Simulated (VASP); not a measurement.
# Hf3Au (Pm-3m) in VASP: notebook

Hf3Au is run at these levels: r2SCAN; tasks: single point.

All numbers are computed with VASP 6.6.1; they aren't measurements. Logs are shortened: lines on timing, memory, paths and dates and some standing lists are left out, and cuts for length are marked.

**1. The cell of the first run**

Symmetry: Pm-3m, No. 221, cubic system. Conventional cell: a = 4.351 Å, b = 4.351 Å, c = 4.351 Å, α = 90.00°, β = 90.00°, γ = 90.00°. Hf (site symmetry 4/mmm) has 8 Hf at 3.08 Å and 4 Au at 3.08 Å within 4.0 Å. Au (site symmetry m-3m) has 12 Hf at 3.08 Å within 4.0 Å.

**2. Single point, r2SCAN**

Contents of POSCAR:

```
Hf3Au
1.0
    4.3506500000      0.0000000000      0.0000000000
    0.0000000000      4.3506500000      0.0000000000
    0.0000000000      0.0000000000      4.3506500000
Hf Au
3 1
Direct
    0.5000000000      0.0000000000      0.0000000000
    0.0000000000      0.5000000000      0.0000000000
    0.0000000000      0.0000000000      0.5000000000
    0.5000000000      0.5000000000      0.5000000000
```

Contents of INCAR.step1:

```
SYSTEM = Hf3Au
PREC = Accurate ; ENCUT = 520
ISMEAR = 0 ; SIGMA = 0.1
LREAL = .False. ; LASPH = .True.
NELM = 80 ; NBANDS = 28
GGA = PE ; ALGO = Normal
EDIFF = 1E-4 ; LWAVE = .True.
LCHARG = .False.
```

Contents of INCAR.step2:

```
SYSTEM = Hf3Au
PREC = Accurate ; ENCUT = 520
EDIFF = 1E-7 ; ISMEAR = 0
SIGMA = 0.1 ; LREAL = .False.
LASPH = .True. ; NELM = 80
ALGO = Normal ; ISIF = 2
LWAVE = .False. ; LCHARG = .True.
METAGGA = R2SCAN ; LMIXTAU = .True.
LELF = .True. ; LVHAR = .True.
NBANDS = 28 ; ISTART = 1
```

Contents of KPOINTS:

```
Automatic mesh
0
Gamma
  5 5 5
  0 0 0
```

Potentials or basis: VASP PAW PBE potentials, release 64 (Hf_pv, Au).

Launch:

```bash
$ cat potpaw_PBE.64/Hf_pv/POTCAR potpaw_PBE.64/Au/POTCAR > POTCAR
$ cp INCAR.step1 INCAR
$ mpirun -np 1 vasp_std > vasp.out
$ cp INCAR.step2 INCAR
$ mpirun -np 1 vasp_std > vasp.out
```

OUTCAR:

```text
SYSTEM = Hf3Au
   PREC = Accurate
   ENCUT = 520
   EDIFF = 1E-7
   ISMEAR = 0
   LREAL = .False.
   LASPH = .True.
   NELM = 80
   ISIF = 2
   METAGGA = R2SCAN
   ISTART = 1

 ion  position               nearest neighbor table
   1  0.500  0.000  0.000-   2 3.08   3 3.08   4 3.08   3 3.08   4 3.08   2 3.08   4 3.08   4 3.08
                             2 3.08   3 3.08   3 3.08   2 3.08
   2  0.000  0.500  0.000-   1 3.08   3 3.08   4 3.08   3 3.08   4 3.08   1 3.08   3 3.08   3 3.08
                             1 3.08   4 3.08   4 3.08   1 3.08
   3  0.000  0.000  0.500-   1 3.08   2 3.08   4 3.08   1 3.08   2 3.08   2 3.08   4 3.08   2 3.08
                             1 3.08   4 3.08   1 3.08   4 3.08
   4  0.500  0.500  0.500-   1 3.08   2 3.08   3 3.08   1 3.08   2 3.08   1 3.08   3 3.08   1 3.08
                             2 3.08   3 3.08   2 3.08   3 3.08

  LATTYP: Found a simple cubic cell.
 ALAT       =     4.3506500000

  Lattice vectors:

 A1 = (   4.3506500000,   0.0000000000,   0.0000000000)
 A2 = (   0.0000000000,   4.3506500000,   0.0000000000)
 A3 = (   0.0000000000,   0.0000000000,   4.3506500000)

Analysis of symmetry for initial positions (statically):
=====================================================================
 Subroutine PRICEL returns:
 Original cell was already a primitive cell.

 Routine SETGRP: Setting up the symmetry group for a
 simple cubic supercell.

 Subroutine GETGRP returns: Found 48 space group operations
 (whereof 48 operations were pure point group operations)
 out of a pool of 48 trial point group operations.

The static configuration has the point symmetry O_h .

Analysis of symmetry for dynamics (positions and initial velocities):
=====================================================================
 Subroutine PRICEL returns:
 Original cell was already a primitive cell.

 Routine SETGRP: Setting up the symmetry group for a
 simple cubic supercell.

 Subroutine GETGRP returns: Found 48 space group operations
 (whereof 48 operations were pure point group operations)
 out of a pool of 48 trial point group operations.

The dynamic configuration has the point symmetry O_h .

 Subroutine INISYM returns: Found 48 space group operations
 (whereof 48 operations are pure point group operations),
 and found     1 'primitive' translations

----------------------------------------------------------------------------------------

                                     Primitive cell

  volume of cell :      82.3498

  direct lattice vectors                    reciprocal lattice vectors
     4.350650000  0.000000000  0.000000000     0.229850712  0.000000000  0.000000000
     0.000000000  4.350650000  0.000000000     0.000000000  0.229850712  0.000000000
     0.000000000  0.000000000  4.350650000     0.000000000  0.000000000  0.229850712

  length of vectors
     4.350650000  4.350650000  4.350650000     0.229850712  0.229850712  0.229850712

  position of ions in fractional coordinates (direct lattice)
     0.500000000  0.000000000  0.000000000
     0.000000000  0.500000000  0.000000000
     0.000000000  0.000000000  0.500000000
     0.500000000  0.500000000  0.500000000

  ion indices of the primitive-cell ions
   primitive index   ion index
                 1           1
                 2           2
                 3           3
                 4           4

----------------------------------------------------------------------------------------

 KPOINTS: Automatic mesh

Automatic generation of k-mesh.
 Grid dimensions read from file:
 generate k-points for:    5    5    5

 Generating k-lattice:

  Cartesian coordinates                     Fractional coordinates (reciprocal lattice)
     0.045970142  0.000000000  0.000000000     0.200000000  0.000000000  0.000000000
     0.000000000  0.045970142  0.000000000     0.000000000  0.200000000  0.000000000
     0.000000000  0.000000000  0.045970142     0.000000000  0.000000000  0.200000000

  Length of vectors
     0.045970142  0.045970142  0.045970142

  Shift w.r.t. Gamma in fractional coordinates (k-lattice)
     0.000000000  0.000000000  0.000000000

 Subroutine IBZKPT returns following result:
 ===========================================

 Found     10 irreducible k-points:

 Following reciprocal coordinates:
            Coordinates               Weight
  0.000000  0.000000  0.000000      1.000000
  0.200000  0.000000  0.000000      6.000000
  0.400000  0.000000  0.000000      6.000000
  0.200000  0.200000  0.000000     12.000000
  0.400000  0.200000  0.000000     24.000000
  0.400000  0.400000  0.000000     12.000000
  0.200000  0.200000  0.200000      8.000000
  0.400000  0.200000  0.200000     24.000000
  0.400000  0.400000  0.200000     24.000000
  0.400000  0.400000  0.400000      8.000000
   k-points           NKPTS =     10   k-points in BZ     NKDIM =     10   number of bands    NBANDS=     28
   number of dos      NEDOS =    301   number of ions     NIONS =      4
   total plane-waves  NPLWV =  32768
   dimension x,y,z NGX =    32 NGY =   32 NGZ =   32
   dimension x,y,z NGXF=    64 NGYF=   64 NGZF=   64
   ions per type =               3   1
   NGX,Y,Z   is equivalent  to a cutoff of  12.23, 12.23, 12.23 a.u.
   NGXF,Y,Z  is equivalent  to a cutoff of  24.46, 24.46, 24.46 a.u.
 SYSTEM =  Hf3Au
   PREC   = accura    normal or accurate (medium, high low for compatibility)
   ISTART =      1    job   : 0-new  1-cont  2-samecut
   ICHARG =      0    charge: 1-file 2-atom 10-const
   ISPIN  =      1    spin polarized calculation?
   LNONCOLLINEAR =      F non collinear calculations
   LSORBIT =      F    spin-orbit coupling
   LASPH  =      T    aspherical Exc in radial PAW
   ENCUT  =  520.0 eV  38.22 Ry    6.18 a.u.   8.09  8.09  8.09*2*pi/ulx,y,z
   NELM   =     80;   NELMIN=  2; NELMDL=  0     # of ELM steps
   EDIFF  = 0.1E-06   stopping-criterion for ELM
   LREAL  =      F    real-space projection
   EDIFFG = 0.1E-05   stopping-criterion for IOM
   NSW    =      0    number of steps for IOM
   IBRION =     -1    ionic relax: 0-MD 1-quasi-New 2-CG
   NFREE  =      0    steps in history (QN), initial steepest desc. (CG)
   ISIF   =      2    stress and relaxation
   ISYM   =      2    0-nonsym 1-usesym 2-fastsym
   POTIM  = 0.5000    time-step for ionic-motion
   TEBEG  =    0.0;   TEEND  =   0.0 temperature during run
   PSTRESS=    0.0 pullay stress
   NELECT =      41.0000    total number of electrons
   NUPDOWN=      -1.0000    fix difference up-down
   EMIN   =  10.00;   EMAX   =-10.00  energy-range for DOS
   EFERMI =   0.00;   METHOD = LEGACY
   ISMEAR =     0;   SIGMA  =   0.10  broadening in eV -4-tet -1-fermi 0-gaus
   EFERMI_NEDOS =   21; number of points for ismear=-14 and -15
   IALGO  =     38    algorithm
   IMIX   =      4    mixing-type and parameters
     AMIX     =   0.40;   BMIX     =  1.00
     AMIX_MAG =   1.60;   BMIX_MAG =  1.00
  volume/ion in A,a.u.               =      20.59       138.93
  Fermi-wavevector in a.u.,A,eV,Ry     =   1.297524  2.451964 22.906330  1.683568
  Thomas-Fermi vector in A             =   2.428911
   LORBIT       =      0    0 simple, 1 ext, 2 COOP (PROOUT), +10 PAW based schemes
   METAGGA = R2SCAN    functional components
   LHFCALC =     F    Hartree Fock is set to
   AEXX    =    0.0000 exact exchange contribution
   IVDW    =     0    specifies the selected vdW correction
   LEPSILON=     F    determine dielectric tensor
   LRPA    =     F    only Hartree local field effects (RPA)
 non-spin polarized calculation
 Gauss-broadening in eV      SIGMA  =   0.10
  energy-cutoff  :      520.00
  volume of cell :       82.35
 maximum number of plane-waves:      2241
   NGX = 17   NGY = 17   NGZ = 17

 number of electron      41.0000012 magnetization

 Free energy of the ion-electron system (eV)
  ---------------------------------------------------
  ext. energy  EPLUGINS =         0.00000000
  ---------------------------------------------------
  free energy    TOTEN  =      -186.78434407 eV

  energy without entropy =     -186.73672154  energy(sigma->0) =     -186.76053281

 E-fermi :   5.7532     XC(G=0): -12.6376

 val. band max:        5.7229038707   @ k =   0.2000   0.2000   0.0000
 cond. band min:       5.7621209058   @ k =   0.4000   0.4000   0.2000
 fundamental gap:      0.0392170352
 Fermi energy:         5.7531997134

 k-point     1 :       0.0000    0.0000    0.0000
  band No.  band energies     occupation
      1     -26.1723      2.00000
      2     -26.1723      2.00000
      3     -26.1723      2.00000
      4     -25.7652      2.00000
      5     -25.7652      2.00000
      6     -25.7652      2.00000
[... 20 lines left out ...]
     27      10.0617      0.00000
     28      11.6316      0.00000

 k-point     2 :       0.2000    0.0000    0.0000
  band No.  band energies     occupation
      1     -26.1347      2.00000
      2     -26.1347      2.00000
      3     -26.1159      2.00000
      4     -25.7796      2.00000
      5     -25.7796      2.00000
      6     -25.7709      2.00000
[... 20 lines left out ...]
     27      10.3151      0.00000
     28      10.4432      0.00000

 k-point     3 :       0.4000    0.0000    0.0000
  band No.  band energies     occupation
      1     -26.0551      2.00000
      2     -26.0551      2.00000
      3     -25.9709      2.00000
      4     -25.8211      2.00000
      5     -25.8211      2.00000
      6     -25.7802      2.00000
[... 20 lines left out ...]
     27       9.3812      0.00000
     28       9.4765      0.00000

 k-point     4 :       0.2000    0.2000    0.0000
  band No.  band energies     occupation
      1     -26.1575      2.00000
      2     -26.0960      2.00000
      3     -26.0227      2.00000
      4     -25.8505      2.00000
      5     -25.7892      2.00000
      6     -25.7172      2.00000
[... 20 lines left out ...]
     27      10.1029      0.00000
     28      10.6147      0.00000

 k-point     5 :       0.4000    0.2000    0.0000
  band No.  band energies     occupation
      1     -26.0978      2.00000
      2     -26.0116      2.00000
      3     -25.9814      2.00000
      4     -25.8818      2.00000
      5     -25.8221      2.00000
      6     -25.7502      2.00000
[... 20 lines left out ...]
     27       9.5153      0.00000
     28      10.0598      0.00000

 k-point     6 :       0.4000    0.4000    0.0000
  band No.  band energies     occupation
      1     -26.1373      2.00000
      2     -26.0484      2.00000
      3     -25.9083      2.00000
      4     -25.8628      2.00000
      5     -25.8277      2.00000
      6     -25.8182      2.00000
[... 20 lines left out ...]
     27       9.1376      0.00000
     28       9.8265      0.00000

 k-point     7 :       0.2000    0.2000    0.2000
  band No.  band energies     occupation
      1     -26.1992      2.00000
      2     -26.0148      2.00000
      3     -26.0148      2.00000
      4     -25.8192      2.00000
      5     -25.8192      2.00000
      6     -25.7421      2.00000
[... 20 lines left out ...]
     27      10.0632      0.00000
     28      10.5084      0.00000

 k-point     8 :       0.4000    0.2000    0.2000
  band No.  band energies     occupation
      1     -26.1693      2.00000
      2     -26.0207      2.00000
      3     -26.0038      2.00000
      4     -25.8760      2.00000
      5     -25.8481      2.00000
      6     -25.7077      2.00000
[... 20 lines left out ...]
     27       9.7570      0.00000
     28      10.0150      0.00000

 k-point     9 :       0.4000    0.4000    0.2000
  band No.  band energies     occupation
      1     -26.2027      2.00000
      2     -26.1180      2.00000
      3     -26.0141      2.00000
      4     -25.9938      2.00000
      5     -25.7158      2.00000
      6     -25.6741      2.00000
[... 20 lines left out ...]
     27       9.6353      0.00000
     28       9.9610      0.00000

 k-point    10 :       0.4000    0.4000    0.4000
  band No.  band energies     occupation
      1     -26.3125      2.00000
      2     -26.1220      2.00000
      3     -26.1172      2.00000
      4     -26.1172      2.00000
      5     -25.5700      2.00000
      6     -25.5700      2.00000
[... 20 lines left out ...]
     27       9.8297      0.00000
     28      10.0505      0.00000

------------------------ aborting loop because EDIFF is reached ----------------------------------------

  FORCE on cell =-STRESS in cart. coord.  units (eV):
  Direction    XX          YY          ZZ          XY          YZ          ZX
  --------------------------------------------------------------------------------------
  -------------------------------------------------------------------------------------
  Total       -1.4518655     -1.4518655     -1.4518655      0.0000000      0.0000000     -0.0000000
  in kB      -28.2471435    -28.2471435    -28.2471435      0.0000000      0.0000000     -0.0000000
  external PRESSURE =     -28.2471435 kB  Pullay stress =       0.0000000 kB

 VOLUME and BASIS-vectors are now :
 -----------------------------------------------------------------------------
  energy-cutoff  :      520.00
  volume of cell :       82.35
      direct lattice vectors                 reciprocal lattice vectors
     4.350650000  0.000000000  0.000000000     0.229850712  0.000000000  0.000000000
     0.000000000  4.350650000  0.000000000     0.000000000  0.229850712  0.000000000
     0.000000000  0.000000000  4.350650000     0.000000000  0.000000000  0.229850712

 POSITION                                       TOTAL-FORCE (eV/Angst)
 -----------------------------------------------------------------------------------
      2.17532      0.00000      0.00000         0.000000      0.000000      0.000000
      0.00000      2.17532      0.00000         0.000000      0.000000      0.000000
      0.00000      0.00000      2.17532         0.000000      0.000000      0.000000
      2.17532      2.17532      2.17532         0.000000      0.000000      0.000000
 -----------------------------------------------------------------------------------
    total drift:                                0.000000      0.000000     -0.000000

  FREE ENERGIE OF THE ION-ELECTRON SYSTEM (eV)
  ---------------------------------------------------
  free  energy   TOTEN  =      -186.7843440734 eV

  energy  without entropy=     -186.7367215427  energy(sigma->0) =     -186.76053281
```

It took 59 s on 1 thread of Intel Xeon Platinum 8259CL at 2.50GHz (Skylake/Cascade Lake), shared host; peak memory 0.19 GiB.

Results:

- Free energy: -186.7843 eV
- Pressure: -2.8 GPa

Caveat: the PAW data sets were made with another functional, which shifts forces and pressure a little; spin-orbit coupling is left out, which moves the levels of the heavy elements.

**3. Single point, r2SCAN**

POSCAR is that of step 2.

Contents of INCAR.step1:

```
PREC = Accurate
ENCUT = 520
ISMEAR = 0
SIGMA = 0.1
LREAL = F
LASPH = T
NELM = 80
NBANDS = 28
GGA = PE
ALGO = Normal
EDIFF = 1E-4
LWAVE = T
LCHARG = F
```

Contents of INCAR.step2:

```
PREC = Accurate
ENCUT = 520
EDIFF = 1E-6
ISMEAR = 0
SIGMA = 0.1
LREAL = F
LASPH = T
NELM = 80
ALGO = Normal
ISIF = 2
LWAVE = F
LCHARG = F
METAGGA = R2SCAN
LMIXTAU = T
NBANDS = 28
ISTART = 1
```

Contents of KPOINTS:

```
Automatic mesh
0
Gamma
  5 5 5
```

Potentials or basis: VASP PAW PBE potentials, release 64 (Hf_pv, Au).

Launch:

```bash
$ cat potpaw_PBE.64/Hf_pv/POTCAR potpaw_PBE.64/Au/POTCAR > POTCAR
$ cp INCAR.step1 INCAR
$ mpirun -np 1 vasp_std > vasp.out
$ cp INCAR.step2 INCAR
$ mpirun -np 1 vasp_std > vasp.out
```

Run time: 56 s. Hardware: 1 thread of Intel Xeon Platinum 8259CL at 2.50GHz (Skylake/Cascade Lake), shared host; peak memory 0.19 GiB.

It converged, with:

| Quantity | Value |
| --- | --- |
| Free energy | -186.7843 eV |
| Pressure | -2.8 GPa |

Levels at points of the mesh, in eV from the Fermi level:
```tsv
k point	band 16	band 17	band 18	band 19	band 20	band 21	band 22	band 23	band 24	band 25
(0.00, 0.00, 0.00)	-4.09	-0.59	-0.59	-0.59	0.19	0.19	2.09	2.09	2.09	4.31
```

Caveat: the PAW data sets were made with another functional, which shifts forces and pressure a little; spin-orbit coupling is left out, which moves the levels of the heavy elements.
